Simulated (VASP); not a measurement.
# BiClO (P4/nmm) in VASP: a series of runs, part 3 of 3

VASP 6.6.1. The steps go on from the part before.

## 5. Single point, PBEsol (volume scaled by 1.03, then relaxed in part)

The input, INCAR:

```
ALGO     = Normal         # electronic algorithm
EDIFF    = 1E-6           # SCF threshold, eV
ENCUT    = 520            # plane-wave cutoff, eV
GGA      = PS             # functional
ISIF     = 2              # what is computed and relaxed
ISMEAR   = 0              # smearing method
LASPH    = True           # aspherical terms in the spheres
LCHARG   = False          # write CHGCAR
LREAL    = False          # projectors in reciprocal space
LWAVE    = False          # write WAVECAR
NBANDS   = 37             # bands
NELM     = 60             # most SCF steps
PREC     = Accurate       # precision mode
SIGMA    = 0.02           # smearing width, eV
```

The input, KPOINTS:

```
k-points
0
Gamma
  6 6 4
```

The input, POSCAR:

```
BiClO
1.0
    3.8827141196      0.0000000000      0.0000000000
    0.0000000000      3.8827141196      0.0000000000
    0.0000000000      0.0000000000      7.5713481762
Bi Cl O
2 2 2
Direct
    0.5000000000      0.0000000000      0.3331256459
    0.0000000000      0.5000000000      0.6668743541
    0.0000000000      0.5000000000      0.1565902923
    0.5000000000      0.0000000000      0.8434097077
    0.0000000000      0.0000000000      0.5000000000
    0.5000000000      0.5000000000      0.5000000000
```

Potentials or basis: VASP PAW PBE potentials, release 64 (Bi_d, Cl, O).

Command:

```console
cat potpaw_PBE.64/Bi_d/POTCAR potpaw_PBE.64/Cl/POTCAR potpaw_PBE.64/O/POTCAR > POTCAR
mpirun -np 1 vasp_std > vasp.out
```

OUTCAR:

```text
EDIFF = 1E-6
   ENCUT = 520
   GGA = PS
   ISIF = 2
   ISMEAR = 0
   LASPH = True
   LREAL = False
   NELM = 60
   PREC = Accurate

 ion  position               nearest neighbor table
   1  0.500  0.000  0.333-   5 2.32   6 2.32   6 2.32   5 2.32   3 3.05   3 3.05   3 3.05   3 3.05
                             2 3.73   2 3.73   2 3.73   2 3.73
   2  0.000  0.500  0.667-   5 2.32   6 2.32   5 2.32   6 2.32   4 3.05   4 3.05   4 3.05   4 3.05
                             1 3.73   1 3.73   1 3.73   1 3.73
   3  0.000  0.500  0.157-   1 3.05   1 3.05   1 3.05   1 3.05
   4  0.500  0.000  0.843-   2 3.05   2 3.05   2 3.05   2 3.05
   5  0.000  0.000  0.500-   1 2.32   2 2.32   2 2.32   1 2.32
   6  0.500  0.500  0.500-   1 2.32   2 2.32   1 2.32   2 2.32

  LATTYP: Found a simple tetragonal cell.
 ALAT       =     3.8827141196
 C/A-ratio  =     1.9500143309

  Lattice vectors:

 A1 = (   3.8827141196,   0.0000000000,   0.0000000000)
 A2 = (   0.0000000000,   3.8827141196,   0.0000000000)
 A3 = (   0.0000000000,   0.0000000000,   7.5713481762)

Analysis of symmetry for initial positions (statically):
=====================================================================
 Subroutine PRICEL returns:
 Original cell was already a primitive cell.

 Routine SETGRP: Setting up the symmetry group for a
 simple tetragonal supercell.

 Subroutine GETGRP returns: Found 16 space group operations
 (whereof  8 operations were pure point group operations)
 out of a pool of 16 trial point group operations.

The static configuration has the point symmetry D_2d.
 The point group associated with its full space group is D_4h.

Analysis of symmetry for dynamics (positions and initial velocities):
=====================================================================
 Subroutine PRICEL returns:
 Original cell was already a primitive cell.

 Routine SETGRP: Setting up the symmetry group for a
 simple tetragonal supercell.

 Subroutine GETGRP returns: Found 16 space group operations
 (whereof  8 operations were pure point group operations)
 out of a pool of 16 trial point group operations.

The dynamic configuration has the point symmetry D_2d.
 The point group associated with its full space group is D_4h.

 Subroutine INISYM returns: Found 16 space group operations
 (whereof  8 operations are pure point group operations),
 and found     1 'primitive' translations

----------------------------------------------------------------------------------------

                                     Primitive cell

  volume of cell :     114.1416

  direct lattice vectors                    reciprocal lattice vectors
     3.882714120  0.000000000  0.000000000     0.257551797  0.000000000  0.000000000
     0.000000000  3.882714120  0.000000000     0.000000000  0.257551797  0.000000000
     0.000000000  0.000000000  7.571348176     0.000000000  0.000000000  0.132076874

  length of vectors
     3.882714120  3.882714120  7.571348176     0.257551797  0.257551797  0.132076874

  position of ions in fractional coordinates (direct lattice)
     0.500000000  0.000000000  0.333125646
     0.000000000  0.500000000  0.666874354
     0.000000000  0.500000000  0.156590292
     0.500000000  0.000000000  0.843409708
     0.000000000  0.000000000  0.500000000
     0.500000000  0.500000000  0.500000000

  ion indices of the primitive-cell ions
   primitive index   ion index
                 1           1
                 2           2
                 3           3
                 4           4
                 5           5
                 6           6

----------------------------------------------------------------------------------------

 KPOINTS: k-points

Automatic generation of k-mesh.
 Grid dimensions read from file:
 generate k-points for:    6    6    4

 Generating k-lattice:

  Cartesian coordinates                     Fractional coordinates (reciprocal lattice)
     0.042925300  0.000000000  0.000000000     0.166666667  0.000000000  0.000000000
     0.000000000  0.042925300  0.000000000     0.000000000  0.166666667  0.000000000
     0.000000000  0.000000000  0.033019219     0.000000000  0.000000000  0.250000000

  Length of vectors
     0.042925300  0.042925300  0.033019219

  Shift w.r.t. Gamma in fractional coordinates (k-lattice)
     0.000000000  0.000000000  0.000000000

 Subroutine IBZKPT returns following result:
 ===========================================

 Found     30 irreducible k-points:

 Following reciprocal coordinates:
            Coordinates               Weight
  0.000000  0.000000  0.000000      1.000000
  0.166667  0.000000  0.000000      4.000000
  0.333333  0.000000  0.000000      4.000000
  0.500000  0.000000  0.000000      2.000000
  0.166667  0.166667  0.000000      4.000000
  0.333333  0.166667  0.000000      8.000000
[... 16 lines left out ...]
  0.333333  0.000000  0.500000      4.000000
  0.500000  0.000000  0.500000      2.000000
 [... further k-points ...]
   k-points           NKPTS =     30   k-points in BZ     NKDIM =     30   number of bands    NBANDS=     37
   number of dos      NEDOS =    301   number of ions     NIONS =      6
   total plane-waves  NPLWV =  50400
   dimension x,y,z NGX =    30 NGY =   30 NGZ =   56
   dimension x,y,z NGXF=    60 NGYF=   60 NGZF=  112
   ions per type =               2   2   2
   NGX,Y,Z   is equivalent  to a cutoff of  12.85, 12.85, 12.30 a.u.
   NGXF,Y,Z  is equivalent  to a cutoff of  25.69, 25.69, 24.59 a.u.
 SYSTEM =  unknown system
   PREC   = accura    normal or accurate (medium, high low for compatibility)
   ISTART =      0    job   : 0-new  1-cont  2-samecut
   ICHARG =      2    charge: 1-file 2-atom 10-const
   ISPIN  =      1    spin polarized calculation?
   LNONCOLLINEAR =      F non collinear calculations
   LSORBIT =      F    spin-orbit coupling
   LASPH  =      T    aspherical Exc in radial PAW
   ENCUT  =  520.0 eV  38.22 Ry    6.18 a.u.   7.22  7.22 14.08*2*pi/ulx,y,z
   NELM   =     60;   NELMIN=  2; NELMDL= -5     # of ELM steps
   EDIFF  = 0.1E-05   stopping-criterion for ELM
   LREAL  =      F    real-space projection
[... 7 lines left out ...]
   TEBEG  =    0.0;   TEEND  =   0.0 temperature during run
   PSTRESS=    0.0 pullay stress
   NELECT =      56.0000    total number of electrons
   NUPDOWN=      -1.0000    fix difference up-down
   EMIN   =  10.00;   EMAX   =-10.00  energy-range for DOS
   EFERMI =   0.00;   METHOD = LEGACY
   ISMEAR =     0;   SIGMA  =   0.02  broadening in eV -4-tet -1-fermi 0-gaus
   EFERMI_NEDOS =   21; number of points for ismear=-14 and -15
   IALGO  =     38    algorithm
   IMIX   =      4    mixing-type and parameters
     AMIX     =   0.40;   BMIX     =  1.00
     AMIX_MAG =   1.60;   BMIX_MAG =  1.00
  volume/ion in A,a.u.               =      19.02       128.38
  Fermi-wavevector in a.u.,A,eV,Ry     =   1.291188  2.439992 22.683178  1.667167
  Thomas-Fermi vector in A             =   2.422973
   LORBIT       =      0    0 simple, 1 ext, 2 COOP (PROOUT), +10 PAW based schemes
   GGA     = PS    functional components
   LHFCALC =     F    Hartree Fock is set to
   AEXX    =    0.0000 exact exchange contribution
   IVDW    =     0    specifies the selected vdW correction
   LEPSILON=     F    determine dielectric tensor
   LRPA    =     F    only Hartree local field effects (RPA)
 non-spin polarized calculation
 Gauss-broadening in eV      SIGMA  =   0.02
  energy-cutoff  :      520.00
  volume of cell :      114.14
 maximum number of plane-waves:      3100
 NGX is ok and might be reduce to    30
   NGX = 15   NGY = 15   NGZ = 29

 number of electron      55.9999986 magnetization

 Free energy of the ion-electron system (eV)
  ---------------------------------------------------
  ext. energy  EPLUGINS =         0.00000000
  ---------------------------------------------------
  free energy    TOTEN  =       -30.86013132 eV

  energy without entropy =      -30.86013132  energy(sigma->0) =      -30.86013132

 E-fermi :   4.4702     XC(G=0): -10.3689

 val. band max:        4.3065358137   @ k =   0.3333   0.0000   0.5000
 cond. band min:       6.8600386875   @ k =   0.0000   0.0000   0.5000
 fundamental gap:      2.5535028738
 Fermi energy:         4.4702282929

 k-point     1 :       0.0000    0.0000    0.0000
  band No.  band energies     occupation
      1     -17.5136      2.00000
      2     -17.3116      2.00000
      3     -17.3116      2.00000
      4     -17.3063      2.00000
      5     -17.3026      2.00000
      6     -17.2685      2.00000
[... 949 lines left out ...]
     36      14.3260      0.00000
     37      15.0170      0.00000

 [... further k-points ...]
[... 5 lines left out ...]
  --------------------------------------------------------------------------------------
  -------------------------------------------------------------------------------------
  Total       -0.5751006     -0.5751006     -0.5040324      0.0000000     -0.0000000      0.0000000
  in kB       -8.0725428     -8.0725428     -7.0749765      0.0000000     -0.0000000      0.0000000
  external PRESSURE =      -7.7400207 kB  Pullay stress =       0.0000000 kB

 VOLUME and BASIS-vectors are now :
 -----------------------------------------------------------------------------
  energy-cutoff  :      520.00
  volume of cell :      114.14
      direct lattice vectors                 reciprocal lattice vectors
     3.882714120  0.000000000  0.000000000     0.257551797  0.000000000  0.000000000
     0.000000000  3.882714120  0.000000000     0.000000000  0.257551797  0.000000000
     0.000000000  0.000000000  7.571348176     0.000000000  0.000000000  0.132076874

 POSITION                                       TOTAL-FORCE (eV/Angst)
 -----------------------------------------------------------------------------------
      1.94136      0.00000      2.52221        -0.000000      0.000000     -0.049973
      0.00000      1.94136      5.04914         0.000000      0.000000      0.049973
      0.00000      1.94136      1.18560         0.000000      0.000000     -0.002625
      1.94136      0.00000      6.38575         0.000000      0.000000      0.002625
      0.00000      0.00000      3.78567        -0.000000      0.000000      0.000000
      1.94136      1.94136      3.78567         0.000000     -0.000000      0.000000
 -----------------------------------------------------------------------------------
    total drift:                                0.000000      0.000000     -0.000000

  FREE ENERGIE OF THE ION-ELECTRON SYSTEM (eV)
  ---------------------------------------------------
  free  energy   TOTEN  =       -30.8601313230 eV

  energy  without entropy=      -30.8601313230  energy(sigma->0) =      -30.86013132
```

It took 2.6 min on 1 thread of Oxide Virtual Turin-like, shared host; peak memory 0.23 GiB.

Results:

| Item | Value |
| --- | --- |
| Free energy | -30.8601 eV |
| Pressure | -0.8 GPa |
| Largest force | 0.050 eV/Å |
| Band gap on the k mesh | 2.55 eV, indirect (least direct gap 2.92 eV) |

Forces in eV/Å, atoms in the order of the input:
```
Bi   0.000  0.000 -0.050
Bi   0.000  0.000  0.050
Cl   0.000  0.000 -0.003
Cl   0.000  0.000  0.003
O    0.000  0.000  0.000
O    0.000  0.000  0.000
```

Levels at points of the mesh, in eV from the valence-band top:
```csv
k point,band 24,band 25,band 26,band 27,band 28,band 29,band 30,band 31,band 32,band 33
"(0.00, 0.00, 0.00)",-1.30,-1.05,-1.05,-0.83,-0.78,2.95,3.61,5.36,5.36,7.22
"(0.50, 0.00, 0.00)",-0.96,-0.88,-0.88,-0.02,-0.02,4.56,4.56,5.24,5.24,5.83
"(0.50, 0.50, 0.00)",-1.00,-0.74,-0.74,-0.59,-0.59,4.09,4.09,5.73,5.73,6.77
"(0.00, 0.00, 0.50)",-1.20,-0.82,-0.82,-0.43,-0.36,2.55,2.92,5.33,5.33,7.14
"(0.50, 0.00, 0.50)",-0.98,-0.71,-0.71,0.00,0.00,4.38,4.38,5.30,5.30,5.62
"(0.50, 0.50, 0.50)",-1.66,-1.26,-1.26,-0.59,-0.59,4.48,4.48,5.95,5.95,6.56
```

Caveat: the PAW data sets were made with another functional, which shifts forces and pressure a little; spin-orbit coupling is left out, which moves the levels of the heavy elements. A k mesh can miss the band edges.

## 6. Single point, PBEsol (volume scaled by 1.06, then relaxed in part)

The input, INCAR:

```
ALGO = Normal ; EDIFF = 1E-7
ENCUT = 520 ; GGA = PS
ISIF = 2 ; ISMEAR = 0
LASPH = True ; LCHARG = True
LELF = True ; LREAL = False
LVHAR = True ; LWAVE = False
NBANDS = 37 ; NELM = 100
PREC = Accurate ; SIGMA = 0.02
```

KPOINTS is that of step 5.

The input, POSCAR:

```
BiClO
1.0
    3.8777089792      0.0000000000      0.0000000000
    0.0000000000      3.8777089792      0.0000000000
    0.0000000000      0.0000000000      7.8120005319
Bi Cl O
2 2 2
Direct
    0.5000000000      0.0000000000      0.3379758327
    0.0000000000      0.5000000000      0.6620241673
    0.0000000000      0.5000000000      0.1651688251
    0.5000000000      0.0000000000      0.8348311749
    0.0000000000      0.0000000000      0.5000000000
    0.5000000000      0.5000000000      0.5000000000
```

Potentials or basis: VASP PAW PBE potentials, release 64 (Bi_d, Cl, O).

Command:

```console
cat potpaw_PBE.64/Bi_d/POTCAR potpaw_PBE.64/Cl/POTCAR potpaw_PBE.64/O/POTCAR > POTCAR
mpirun -np 1 vasp_std > vasp.out
```

Run time: 2.8 min. Hardware: 1 thread of Oxide Virtual Turin-like, shared host; peak memory 0.24 GiB.

Results (log left out):

- Free energy: -30.8414 eV
- Pressure: -1.0 GPa
- Largest force: 0.051 eV/Å
- Band gap on the k mesh: 2.57 eV, indirect (least direct gap 2.98 eV)

Forces in eV/Å, atoms in the order of the input:
```
Bi   0.000  0.000 -0.051
Bi   0.000  0.000  0.051
Cl   0.000  0.000 -0.003
Cl   0.000  0.000  0.003
O    0.000  0.000  0.000
O    0.000  0.000  0.000
```

Stress tensor (GPa, compression positive):
```
-1.04  0.00  0.00
 0.00 -1.04  0.00
 0.00  0.00 -0.93
```

Levels at points of the mesh, in eV from the valence-band top:
```csv
k point,band 26,band 27,band 28,band 29,band 30,band 31
"(0.00, 0.00, 0.00)",-1.06,-0.88,-0.70,2.86,3.47,5.35
"(0.50, 0.00, 0.00)",-0.87,-0.02,-0.02,4.54,4.54,5.27
"(0.50, 0.50, 0.00)",-0.79,-0.60,-0.60,4.08,4.08,5.68
"(0.00, 0.00, 0.50)",-0.86,-0.51,-0.41,2.57,2.90,5.31
"(0.50, 0.00, 0.50)",-0.73,0.00,0.00,4.39,4.39,5.31
"(0.50, 0.50, 0.50)",-1.15,-0.60,-0.60,4.42,4.42,5.87
```

Caveat: the PAW data sets were made with another functional, which shifts forces and pressure a little; spin-orbit coupling is left out, which moves the levels of the heavy elements. A k mesh can miss the band edges.

## 7. Summary

| cell | gap on the mesh (eV) | pressure (GPa) | largest force (eV/Å) |
| --- | --- | --- | --- |
| a = 3.879, b = 3.879, c = 7.364 Å, 6 atoms | 2.57 | 0.1 | 0.05 |
| a = 3.847, b = 3.847, c = 7.038 Å, 6 atoms | 2.64 | 4.1 | 0.05 |
| a = 3.867, b = 3.867, c = 7.187 Å, 6 atoms | 2.60 | 1.7 | 0.05 |
| a = 3.883, b = 3.883, c = 7.571 Å, 6 atoms | 2.55 | -0.8 | 0.05 |
| a = 3.878, b = 3.878, c = 7.812 Å, 6 atoms | 2.57 | -1.0 | 0.05 |

Alike in all rows: task single point; level PBEsol; potentials or basis VASP PAW PBE potentials, release 64 (Bi_d, Cl, O); no spin polarisation; k mesh 6 × 6 × 4; cutoff (eV) 520; smearing gaussian 0.02 eV.

Caveats: the PAW data sets were made with another functional, which shifts forces and pressure a little; spin-orbit coupling is left out, which moves the levels of the heavy elements.

Total energies depend on the potentials used, so only differences within one code and one set of settings carry meaning.
